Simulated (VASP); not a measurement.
# TaRu (Pm-3m) in VASP: single point with PBEsol

Aim: the single point of TaRu with PBEsol.

All numbers are computed with VASP 6.6.1; they aren't measurements. Logs are shortened: lines on timing, memory, paths and dates and some standing lists are left out, and cuts for length are marked.

### Step 1. The cell of the first run

It takes space group Pm-3m (No. 221, cubic). The conventional cell has a = 3.187 Å, b = 3.187 Å, c = 3.187 Å, α = 90.00°, β = 90.00°, γ = 90.00°. Within 3.6 Å of Ta (site symmetry m-3m) lie 8 Ru at 2.76 Å and 6 Ta at 3.19 Å. Ru (site symmetry m-3m) has 8 Ta at 2.76 Å and 6 Ru at 3.19 Å within 3.6 Å.

### Step 2. Single point, PBEsol

INCAR

```
PREC = Accurate
ENCUT = 520
EDIFF = 1E-6
ISMEAR = 0
SIGMA = 0.05
LREAL = F
LASPH = T
NELM = 60
ALGO = Normal
ISIF = 2
LWAVE = F
LCHARG = F
GGA = PS
NBANDS = 20
```

KPOINTS

```
regular mesh
0
Gamma
  10 10 10
```

POSCAR

```
TaRu
1.0
    3.1870013061      0.0000000000      0.0000000000
    0.0000000000      3.1870013061      0.0000000000
    0.0000000000      0.0000000000      3.1870013061
Ta Ru
1 1
Direct
    0.5000000000      0.5000000000      0.5000000000
    0.0000000000      0.0000000000      0.0000000000
```

Potentials or basis: VASP PAW PBE potentials, release 64 (Ta_pv, Ru_pv).

The run is started by

```console
cat potpaw_PBE.64/Ta_pv/POTCAR potpaw_PBE.64/Ru_pv/POTCAR > POTCAR
mpirun -np 1 vasp_std > vasp.out
```

OUTCAR:

```text
PREC = Accurate
   ENCUT = 520
   EDIFF = 1E-6
   ISMEAR = 0
   LREAL = F
   LASPH = T
   NELM = 60
   ISIF = 2
   GGA = PS

 ion  position               nearest neighbor table
   1  0.500  0.500  0.500-   2 2.76   2 2.76   2 2.76   2 2.76   2 2.76   2 2.76   2 2.76   2 2.76

   2  0.000  0.000  0.000-   1 2.76   1 2.76   1 2.76   1 2.76   1 2.76   1 2.76   1 2.76   1 2.76

  LATTYP: Found a simple cubic cell.
 ALAT       =     3.1870013061

  Lattice vectors:

 A1 = (   3.1870013061,   0.0000000000,   0.0000000000)
 A2 = (   0.0000000000,   3.1870013061,   0.0000000000)
 A3 = (   0.0000000000,   0.0000000000,   3.1870013061)

Analysis of symmetry for initial positions (statically):
=====================================================================
 Subroutine PRICEL returns:
 Original cell was already a primitive cell.

 Routine SETGRP: Setting up the symmetry group for a
 simple cubic supercell.

 Subroutine GETGRP returns: Found 48 space group operations
 (whereof 48 operations were pure point group operations)
 out of a pool of 48 trial point group operations.

The static configuration has the point symmetry O_h .

Analysis of symmetry for dynamics (positions and initial velocities):
=====================================================================
 Subroutine PRICEL returns:
 Original cell was already a primitive cell.

 Routine SETGRP: Setting up the symmetry group for a
 simple cubic supercell.

 Subroutine GETGRP returns: Found 48 space group operations
 (whereof 48 operations were pure point group operations)
 out of a pool of 48 trial point group operations.

The dynamic configuration has the point symmetry O_h .

 Subroutine INISYM returns: Found 48 space group operations
 (whereof 48 operations are pure point group operations),
 and found     1 'primitive' translations

----------------------------------------------------------------------------------------

                                     Primitive cell

  volume of cell :      32.3703

  direct lattice vectors                    reciprocal lattice vectors
     3.187001306  0.000000000  0.000000000     0.313774581  0.000000000  0.000000000
     0.000000000  3.187001306  0.000000000     0.000000000  0.313774581  0.000000000
     0.000000000  0.000000000  3.187001306     0.000000000  0.000000000  0.313774581

  length of vectors
     3.187001306  3.187001306  3.187001306     0.313774581  0.313774581  0.313774581

  position of ions in fractional coordinates (direct lattice)
     0.500000000  0.500000000  0.500000000
     0.000000000  0.000000000  0.000000000

  ion indices of the primitive-cell ions
   primitive index   ion index
                 1           1
                 2           2

----------------------------------------------------------------------------------------

 KPOINTS: regular mesh

Automatic generation of k-mesh.
 Grid dimensions read from file:
 generate k-points for:   10   10   10

 Generating k-lattice:

  Cartesian coordinates                     Fractional coordinates (reciprocal lattice)
     0.031377458  0.000000000  0.000000000     0.100000000  0.000000000  0.000000000
     0.000000000  0.031377458  0.000000000     0.000000000  0.100000000  0.000000000
     0.000000000  0.000000000  0.031377458     0.000000000  0.000000000  0.100000000

  Length of vectors
     0.031377458  0.031377458  0.031377458

  Shift w.r.t. Gamma in fractional coordinates (k-lattice)
     0.000000000  0.000000000  0.000000000

 Subroutine IBZKPT returns following result:
 ===========================================

 Found     56 irreducible k-points:

 Following reciprocal coordinates:
            Coordinates               Weight
  0.000000  0.000000  0.000000      1.000000
  0.100000  0.000000  0.000000      6.000000
  0.200000  0.000000  0.000000      6.000000
  0.300000  0.000000  0.000000      6.000000
  0.400000  0.000000  0.000000      6.000000
  0.500000  0.000000  0.000000      3.000000
[... 16 lines left out ...]
  0.200000  0.100000  0.100000     24.000000
  0.300000  0.100000  0.100000     24.000000
 [... further k-points ...]
   k-points           NKPTS =     56   k-points in BZ     NKDIM =     56   number of bands    NBANDS=     20
   number of dos      NEDOS =    301   number of ions     NIONS =      2
   total plane-waves  NPLWV =  13824
   dimension x,y,z NGX =    24 NGY =   24 NGZ =   24
   dimension x,y,z NGXF=    48 NGYF=   48 NGZF=   48
   ions per type =               1   1
   NGX,Y,Z   is equivalent  to a cutoff of  12.52, 12.52, 12.52 a.u.
   NGXF,Y,Z  is equivalent  to a cutoff of  25.04, 25.04, 25.04 a.u.
 SYSTEM =  unknown system
   PREC   = accura    normal or accurate (medium, high low for compatibility)
   ISTART =      0    job   : 0-new  1-cont  2-samecut
   ICHARG =      2    charge: 1-file 2-atom 10-const
   ISPIN  =      1    spin polarized calculation?
   LNONCOLLINEAR =      F non collinear calculations
   LSORBIT =      F    spin-orbit coupling
   LASPH  =      T    aspherical Exc in radial PAW
   ENCUT  =  520.0 eV  38.22 Ry    6.18 a.u.   5.93  5.93  5.93*2*pi/ulx,y,z
   NELM   =     60;   NELMIN=  2; NELMDL= -5     # of ELM steps
   EDIFF  = 0.1E-05   stopping-criterion for ELM
   LREAL  =      F    real-space projection
   EDIFFG = 0.1E-04   stopping-criterion for IOM
   NSW    =      0    number of steps for IOM
   IBRION =     -1    ionic relax: 0-MD 1-quasi-New 2-CG
   NFREE  =      0    steps in history (QN), initial steepest desc. (CG)
   ISIF   =      2    stress and relaxation
   ISYM   =      2    0-nonsym 1-usesym 2-fastsym
   POTIM  = 0.5000    time-step for ionic-motion
   TEBEG  =    0.0;   TEEND  =   0.0 temperature during run
   PSTRESS=    0.0 pullay stress
   NELECT =      25.0000    total number of electrons
   NUPDOWN=      -1.0000    fix difference up-down
   EMIN   =  10.00;   EMAX   =-10.00  energy-range for DOS
   EFERMI =   0.00;   METHOD = LEGACY
   ISMEAR =     0;   SIGMA  =   0.05  broadening in eV -4-tet -1-fermi 0-gaus
   EFERMI_NEDOS =   21; number of points for ismear=-14 and -15
   IALGO  =     38    algorithm
   IMIX   =      4    mixing-type and parameters
     AMIX     =   0.40;   BMIX     =  1.00
     AMIX_MAG =   1.60;   BMIX_MAG =  1.00
  volume/ion in A,a.u.               =      16.19       109.22
  Fermi-wavevector in a.u.,A,eV,Ry     =   1.502009  2.838386 30.695174  2.256032
  Thomas-Fermi vector in A             =   2.613306
   LORBIT       =      0    0 simple, 1 ext, 2 COOP (PROOUT), +10 PAW based schemes
   GGA     = PS    functional components
   LHFCALC =     F    Hartree Fock is set to
   AEXX    =    0.0000 exact exchange contribution
   IVDW    =     0    specifies the selected vdW correction
   LEPSILON=     F    determine dielectric tensor
   LRPA    =     F    only Hartree local field effects (RPA)
 non-spin polarized calculation
 Gauss-broadening in eV      SIGMA  =   0.05
  energy-cutoff  :      520.00
  volume of cell :       32.37
 maximum number of plane-waves:       912
 NGX is ok and might be reduce to    24
   NGX = 11   NGY = 11   NGZ = 11

 number of electron      24.9999993 magnetization

 Free energy of the ion-electron system (eV)
  ---------------------------------------------------
  ext. energy  EPLUGINS =         0.00000000
  ---------------------------------------------------
  free energy    TOTEN  =       -23.18128702 eV

  energy without entropy =      -23.17633960  energy(sigma->0) =      -23.17881331

 E-fermi :   9.1286     XC(G=0): -13.2666

 val. band max:        9.1117157284   @ k =   0.5000   0.4000   0.1000
 cond. band min:       9.1443552470   @ k =   0.5000   0.2000   0.1000
 fundamental gap:      0.0326395187
 Fermi energy:         9.1285689727

 k-point     1 :       0.0000    0.0000    0.0000
  band No.  band energies     occupation
      1     -33.9655      2.00000
      2     -33.9655      2.00000
      3     -33.9655      2.00000
      4     -25.8818      2.00000
      5     -25.8818      2.00000
      6     -25.8818      2.00000
[... 12 lines left out ...]
     19      17.0604      0.00000
     20      17.0604      0.00000

 k-point     2 :       0.1000    0.0000    0.0000
  band No.  band energies     occupation
      1     -33.9743      2.00000
      2     -33.9638      2.00000
      3     -33.9638      2.00000
      4     -25.9131      2.00000
      5     -25.8818      2.00000
      6     -25.8818      2.00000
[... 12 lines left out ...]
     19      17.9857      0.00000
     20      17.9857      0.00000

 k-point     3 :       0.2000    0.0000    0.0000
  band No.  band energies     occupation
      1     -33.9972      2.00000
      2     -33.9594      2.00000
      3     -33.9594      2.00000
      4     -25.9943      2.00000
      5     -25.8818      2.00000
      6     -25.8818      2.00000
[... 12 lines left out ...]
     19      19.4395      0.00000
     20      19.8933      0.00000

 k-point     4 :       0.3000    0.0000    0.0000
  band No.  band energies     occupation
      1     -34.0254      2.00000
      2     -33.9539      2.00000
      3     -33.9539      2.00000
      4     -26.0931      2.00000
      5     -25.8818      2.00000
      6     -25.8818      2.00000
[... 12 lines left out ...]
     19      19.4396      0.00000
     20      22.1119      0.00000

 k-point     5 :       0.4000    0.0000    0.0000
  band No.  band energies     occupation
      1     -34.0481      2.00000
      2     -33.9495      2.00000
      3     -33.9495      2.00000
      4     -26.1718      2.00000
      5     -25.8818      2.00000
      6     -25.8818      2.00000
[... 12 lines left out ...]
     19      19.4394      0.00000
     20      22.0147      0.00000

 k-point     6 :       0.5000    0.0000    0.0000
  band No.  band energies     occupation
      1     -34.0568      2.00000
      2     -33.9478      2.00000
      3     -33.9478      2.00000
      4     -26.2016      2.00000
      5     -25.8817      2.00000
      6     -25.8817      2.00000
[... 12 lines left out ...]
     19      19.4392      0.00000
     20      22.0135      0.00000

 k-point     7 :       0.1000    0.1000    0.0000
  band No.  band energies     occupation
      1     -33.9752      2.00000
      2     -33.9705      2.00000
      3     -33.9622      2.00000
      4     -25.9191      2.00000
      5     -25.9056      2.00000
      6     -25.8815      2.00000
[... 12 lines left out ...]
     19      17.5580      0.00000
     20      18.6168      0.00000
[... 277 lines left out ...]
 k-point    20 :       0.5000    0.4000    0.0000
  band No.  band energies     occupation
      1     -34.0666      2.00000
      2     -34.0564      2.00000
      3     -33.9387      2.00000
      4     -26.1287      2.00000
      5     -26.0988      2.00000
      6     -25.8546      2.00000
[... 12 lines left out ...]
     19      18.1614      0.00000
     20      19.4369      0.00000

 k-point    21 :       0.5000    0.5000    0.0000
  band No.  band energies     occupation
      1     -34.0677      2.00000
      2     -34.0677      2.00000
      3     -33.9377      2.00000
      4     -26.1211      2.00000
      5     -26.1211      2.00000
      6     -25.8518      2.00000
[... 12 lines left out ...]
     19      17.7670      0.00000
     20      19.4326      0.00000

 k-point    22 :       0.1000    0.1000    0.1000
  band No.  band energies     occupation
      1     -33.9734      2.00000
      2     -33.9734      2.00000
      3     -33.9675      2.00000
      4     -25.9229      2.00000
      5     -25.9057      2.00000
      6     -25.9057      2.00000
[... 12 lines left out ...]
     19      17.8174      0.00000
     20      18.0143      0.00000

 k-point    23 :       0.2000    0.1000    0.1000
  band No.  band energies     occupation
      1     -33.9963      2.00000
      2     -33.9687      2.00000
      3     -33.9661      2.00000
      4     -25.9911      2.00000
      5     -25.9098      2.00000
      6     -25.9060      2.00000
[... 12 lines left out ...]
     19      19.0660      0.00000
     20      19.4452      0.00000

 k-point    24 :       0.3000    0.1000    0.1000
  band No.  band energies     occupation
      1     -34.0257      2.00000
      2     -33.9632      2.00000
      3     -33.9630      2.00000
      4     -26.0843      2.00000
      5     -25.9065      2.00000
      6     -25.9047      2.00000
[... 12 lines left out ...]
     19      19.4380      0.00000
     20      20.4963      0.00000

 [... further k-points ...]
[... 5 lines left out ...]
  --------------------------------------------------------------------------------------
  -------------------------------------------------------------------------------------
  Total       -2.2151161     -2.2151161     -2.2151161     -0.0000000     -0.0000000      0.0000000
  in kB     -109.6378110   -109.6378110   -109.6378110     -0.0000000     -0.0000000      0.0000000
  external PRESSURE =    -109.6378110 kB  Pullay stress =       0.0000000 kB

 VOLUME and BASIS-vectors are now :
 -----------------------------------------------------------------------------
  energy-cutoff  :      520.00
  volume of cell :       32.37
      direct lattice vectors                 reciprocal lattice vectors
     3.187001306  0.000000000  0.000000000     0.313774581  0.000000000  0.000000000
     0.000000000  3.187001306  0.000000000     0.000000000  0.313774581  0.000000000
     0.000000000  0.000000000  3.187001306     0.000000000  0.000000000  0.313774581

 POSITION                                       TOTAL-FORCE (eV/Angst)
 -----------------------------------------------------------------------------------
      1.59350      1.59350      1.59350         0.000000      0.000000      0.000000
      0.00000      0.00000      0.00000         0.000000      0.000000      0.000000
 -----------------------------------------------------------------------------------
    total drift:                                0.000000      0.000000     -0.000000

  FREE ENERGIE OF THE ION-ELECTRON SYSTEM (eV)
  ---------------------------------------------------
  free  energy   TOTEN  =       -23.1812870177 eV

  energy  without entropy=      -23.1763395963  energy(sigma->0) =      -23.17881331
```

Run time: 37 s. Hardware: 1 thread of Intel Xeon 8259CL, shared host; peak memory 0.16 GiB.

Results:

```
Free energy : -23.1813 eV
Pressure    : -11.0 GPa
```

Caveat: the PAW data sets were made with another functional, which shifts forces and pressure a little; spin-orbit coupling is left out, which moves the levels of the heavy elements.
